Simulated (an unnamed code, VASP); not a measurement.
# HfO2 in two plane-wave programs, part 3 of 3

Wanted: the spread between two codes on one cell, functional and k mesh. The cell is taken from a series of runs on this material, whose earlier steps may have relaxed, scaled, displaced or heated it; both programs get it as it stands.

VASP 6.6.1 and the unnamed code.

So far: Set-up; the unnamed code: zone-centre phonons, PBEsol; VASP: zone-centre phonons, PBEsol.

**3. VASP: zone-centre phonons, PBEsol (continued)**

Level of this step: PBEsol; plane waves and PAW (O, Hf_pv) (VASP).

Numbers of over 12 decimals in the logs are rounded to 6 here.

Parts of OUTCAR (step 3):

```text
ion  position               nearest neighbor table
   1  0.250  0.250  0.250-   3 2.17   3 2.17   3 2.17   3 2.17
   2  0.750  0.750  0.750-   3 2.17   3 2.17   3 2.17   3 2.17
   3  0.000  0.000  0.000-   2 2.17   2 2.17   2 2.17   1 2.17   2 2.17   1 2.17   1 2.17   1 2.17

  LATTYP: Found a body centered tetragonal cell.
 ALAT       =     3.5916525987
 C/A-ratio  =     1.3483287751

 Subroutine GETGRP returns: Found 16 space group operations
 (whereof 16 operations were pure point group operations)

The static configuration has the point symmetry D_4h.

 Found     59 irreducible k-points:

   k-points           NKPTS =     59   k-points in BZ     NKDIM =     59   number of bands    NBANDS=     17

   dimension x,y,z NGX =    28 NGY =   28 NGZ =   30
   dimension x,y,z NGXF=    56 NGYF=   56 NGZF=   60

   ENCUT  =  600.0 eV  44.10 Ry    6.64 a.u.   7.01  7.01  7.17*2*pi/ulx,y,z

   NELECT =      22.0000    total number of electrons

 k-points in reciprocal lattice and weights: Automatic mesh
   0.00000000  0.00000000  0.00000000       0.002
   0.12500000  0.00000000  0.00000000       0.016
   0.25000000  0.00000000  0.00000000       0.016
   0.37500000  0.00000000  0.00000000       0.016
   0.50000000  0.00000000  0.00000000       0.008
   0.12500000  0.12500000  0.00000000       0.004
   0.25000000  0.12500000  0.00000000       0.016
   0.37500000  0.12500000  0.00000000       0.016
   0.50000000  0.12500000  0.00000000       0.016
[...]
-0.37500000  0.12500000  0.50000000       0.008
  -0.25000000  0.25000000  0.50000000       0.004

 average (electrostatic) potential at core
       1 -69.2438       2 -69.2438       3 -36.5186

  Total       -0.8656574     -0.8656574      3.7214403      0.0000000      0.0000000      0.0000000
  in kB      -44.4025420    -44.4025420    190.8854653      0.0000000      0.0000000      0.0000000
  external PRESSURE =      34.0267937 kB  Pullay stress =       0.0000000 kB

  energy-cutoff  :      600.00
  volume of cell :       31.24
      direct lattice vectors                 reciprocal lattice vectors
     0.000000000  2.539681908  2.421364274    -0.196875049  0.196875049  0.206495159
     2.539681908  0.000000000  2.421364274     0.196875049 -0.196875049  0.206495159
     2.539681908  2.539681908  0.000000000     0.196875049  0.196875049 -0.206495159

 POSITION                                       TOTAL-FORCE (eV/Angst)
 -----------------------------------------------------------------------------------
      1.26984      1.26984      1.21068        -0.000000     -0.000000     -0.000000
      3.80952      3.80952      3.63205         0.000000      0.000000      0.000000
      0.00000      0.00000      0.00000        -0.000000      0.000000     -0.000000
 -----------------------------------------------------------------------------------
    total drift:                                0.000000      0.000000      0.000000

 MACROSCOPIC STATIC DIELECTRIC TENSOR (including local field effects in DFT)
 ------------------------------------------------------
           5.439411     0.000000    -0.000000
           0.000000     5.439411    -0.000000
           0.000000     0.000000     5.124740
 ------------------------------------------------------

 PIEZOELECTRIC TENSOR (including local field effects)  for field in x, y, z        (C/m^2)
          XX          YY          ZZ          XY          YZ          ZX
  --------------------------------------------------------------------------------
  x     0.00000     0.00000     0.00000     0.00000     0.00000     0.00000
  y     0.00000     0.00000     0.00000     0.00000     0.00000     0.00000
  z     0.00000     0.00000     0.00000     0.00000     0.00000     0.00000

 BORN EFFECTIVE CHARGES (including local field effects) (in |e|, cummulative output)
 ---------------------------------------------------------------------------------
 ion    1
    1    -2.82252     0.00000     0.00000
    2     0.00000    -2.82252     0.00000
    3     0.00000     0.00000    -2.66719
 ion    2
    1    -2.82252     0.00000     0.00000
    2     0.00000    -2.82252     0.00000
    3     0.00000     0.00000    -2.66719
 ion    3
    1     5.64504     0.00000     0.00000
    2     0.00000     5.64504     0.00000
    3     0.00000     0.00000     5.33438

 Eigenvectors and eigenvalues of the dynamical matrix
 ----------------------------------------------------

   1 f  =   19.681211 THz   123.660695 2PiTHz  656.494530 cm-1    81.394911 meV
             X         Y         Z           dx          dy          dz
      1.269841  1.269841  1.210682    -0.000000    0.000000    0.707107
      3.809523  3.809523  3.632046     0.000000   -0.000000   -0.707107
      0.000000  0.000000  0.000000    -0.000000   -0.000000   -0.000000

   2 f  =   17.082906 THz   107.335067 2PiTHz  569.824423 cm-1    70.649192 meV
             X         Y         Z           dx          dy          dz
      1.269841  1.269841  1.210682     0.618636    0.342475   -0.000000
      3.809523  3.809523  3.632046    -0.618636   -0.342475    0.000000
      0.000000  0.000000  0.000000    -0.000000    0.000000    0.000000

   3 f  =   17.082906 THz   107.335067 2PiTHz  569.824423 cm-1    70.649192 meV
             X         Y         Z           dx          dy          dz
      1.269841  1.269841  1.210682    -0.342475    0.618636   -0.000000
      3.809523  3.809523  3.632046     0.342475   -0.618636    0.000000
      0.000000  0.000000  0.000000    -0.000000    0.000000    0.000000

   4 f  =    7.783475 THz    48.905017 2PiTHz  259.628788 cm-1    32.189853 meV
             X         Y         Z           dx          dy          dz
      1.269841  1.269841  1.210682    -0.000000    0.000000   -0.651139
      3.809523  3.809523  3.632046    -0.000000    0.000000   -0.651139
      0.000000  0.000000  0.000000     0.000000   -0.000000    0.389918

   5 f  =    7.650120 THz    48.067119 2PiTHz  255.180521 cm-1    31.638338 meV
             X         Y         Z           dx          dy          dz
      1.269841  1.269841  1.210682    -0.650332    0.033265    0.000000
      3.809523  3.809523  3.632046    -0.650332    0.033265   -0.000000
      0.000000  0.000000  0.000000     0.389265   -0.019911   -0.000000

   6 f  =    7.650120 THz    48.067119 2PiTHz  255.180521 cm-1    31.638338 meV
             X         Y         Z           dx          dy          dz
      1.269841  1.269841  1.210682    -0.033265   -0.650332   -0.000000
      3.809523  3.809523  3.632046    -0.033265   -0.650332   -0.000000
      0.000000  0.000000  0.000000     0.019911    0.389265    0.000000

   7 f/i=    0.000104 THz     0.000652 2PiTHz    0.003463 cm-1     0.000429 meV
             X         Y         Z           dx          dy          dz
      1.269841  1.269841  1.210682     0.000000    0.000000    0.275713
      3.809523  3.809523  3.632046     0.000000    0.000000    0.275713
      0.000000  0.000000  0.000000     0.000000    0.000000    0.920850

   8 f/i=    0.001092 THz     0.006861 2PiTHz    0.036425 cm-1     0.004516 meV
             X         Y         Z           dx          dy          dz
      1.269841  1.269841  1.210682    -0.262149   -0.085086    0.000000
      3.809523  3.809523  3.632046    -0.262149   -0.085086    0.000000
      0.000000  0.000000  0.000000    -0.875928   -0.284300    0.000000

   9 f/i=    0.001092 THz     0.006861 2PiTHz    0.036425 cm-1     0.004516 meV
             X         Y         Z           dx          dy          dz
      1.269841  1.269841  1.210682     0.085086   -0.262149    0.000000
      3.809523  3.809523  3.632046     0.085086   -0.262149    0.000000
      0.000000  0.000000  0.000000     0.284300   -0.875928    0.000000

 MACROSCOPIC STATIC DIELECTRIC TENSOR IONIC CONTRIBUTION
 ------------------------------------------------------
          28.422421     0.000000     0.000000
           0.000000    28.422421     0.000000
           0.000000     0.000000    24.507058
 ------------------------------------------------------

 ELASTIC MODULI CONTR FROM IONIC RELAXATION (kBar)
 Direction    XX          YY          ZZ          XY          YZ          ZX
 --------------------------------------------------------------------------------
 XX          -0.0000     -0.0000      0.0000      0.0000     -0.0000     -0.0000
 YY          -0.0000     -0.0000      0.0000      0.0000     -0.0000     -0.0000
 ZZ           0.0000      0.0000     -0.0000     -0.0000      0.0000      0.0000
 XY           0.0000      0.0000     -0.0000   -358.8562      0.0000      0.0000
 YZ          -0.0000     -0.0000      0.0000      0.0000   -380.7318     -0.0000
 ZX          -0.0000     -0.0000      0.0000      0.0000     -0.0000   -366.5580
 --------------------------------------------------------------------------------

 PIEZOELECTRIC TENSOR IONIC CONTR  for field in x, y, z        (C/m^2)
          XX          YY          ZZ          XY          YZ          ZX
  --------------------------------------------------------------------------------
  x     0.00000     0.00000    -0.00000     0.00000     0.00000     0.00000
  y    -0.00000     0.00000     0.00000     0.00000     0.00000    -0.00000
  z     0.00000    -0.00000     0.00000     0.00000    -0.00000     0.00000
```

**4. Comparison**

Known differences besides the potentials themselves: fixed occupations in the unnamed code, narrow Gaussian smearing in VASP; the data sets hold 38 valence electrons in the unnamed code (on its PAW soft_1 files) and 22 in VASP; the cutoff is 420 eV in the unnamed code and 600 eV in VASP; the unnamed code makes its cores anew for this functional, VASP keeps those of its PBE data sets. Total energies have different zeros and are not compared.

Both answers:

| quantity | unnamed code | VASP | difference |
| --- | --- | --- | --- |
| ε∞ xx | 5.50 | 5.44 | +1.18 % |
| ε∞ yy | 5.50 | 5.44 | +1.18 % |
| ε∞ zz | 5.18 | 5.12 | +1.14 % |
| Born charge of O1 (mean of the diagonal) (e) | -2.79 | -2.77 | -0.02 |
| Born charge of Hf3 (mean of the diagonal) (e) | 5.58 | 5.54 | +0.04 |
| optical mode 1 to 2 (cm⁻¹) | 258.5 | 255.2 | +1.30 % |
| optical mode 3 (cm⁻¹) | 262.3 | 259.6 | +1.02 % |
| optical mode 4 to 5 (cm⁻¹) | 573.2 | 569.8 | +0.59 % |
| optical mode 6 (cm⁻¹) | 658.9 | 656.5 | +0.37 % |

Modes are paired by rising frequency, not by their patterns, so a pair may set unlike modes beside each other; they are those without the splitting of longitudinal modes.

**5. Summary of results**

```yaml
r_m_s_difference_of_the_optical_zone_centre_modes_each_program_s_sorted_by_frequency_zone_centre_phonons_pbesol: 3.1 cm⁻¹
difference_in_optical_mode_1_to_2_zone_centre_phonons_pbesol: +1.3 %
```

What this shows: The r.m.s. difference of the optical zone-centre modes, each program's sorted by frequency is 3.1 cm⁻¹ (zone-centre phonons, PBEsol). The data sets hold unlike numbers of valence electrons (38 in the unnamed code and 22 in VASP), so part of the differences may come from the potentials. Among the rows given in per cent, the largest difference of the zone-centre phonons, PBEsol pair is in optical mode 1 to 2, +1.3 %. Such differences can come from data sets, numerical settings and the points named under the comparisons, not from the functional's error against experiment.

Wall times of the underlying runs (PBEsol, HfO2, 3 atoms, k-mesh 8×8×8), on shared hosts:

| program | run | cutoff | hardware | wall time |
| --- | --- | --- | --- | --- |
| VASP | DFPT phonons and dielectric response | 600 eV | 2 MPI ranks of Intel Xeon Platinum 8488C (Sapphire Rapids) | not given |
| unnamed code | DFPT phonons | 420 eV | 4 threads of Arm Neoverse V2 | 37 s |

[Lines on the potential files, build, host, timing and source positions are cut from VASP's logs without a mark.]

[Logs are printed without paths, hosts, clocks, repeated set-up lines and the standing remarks that a program may print on its own settings, such as how far it seeks lower states.]

[Hosts, paths, dates, database ids (printed as entryN), source tags and the programs' standing remarks are cut or masked in the printed files.]

[VASP runs that did not converge can be left out without a line of their own.]
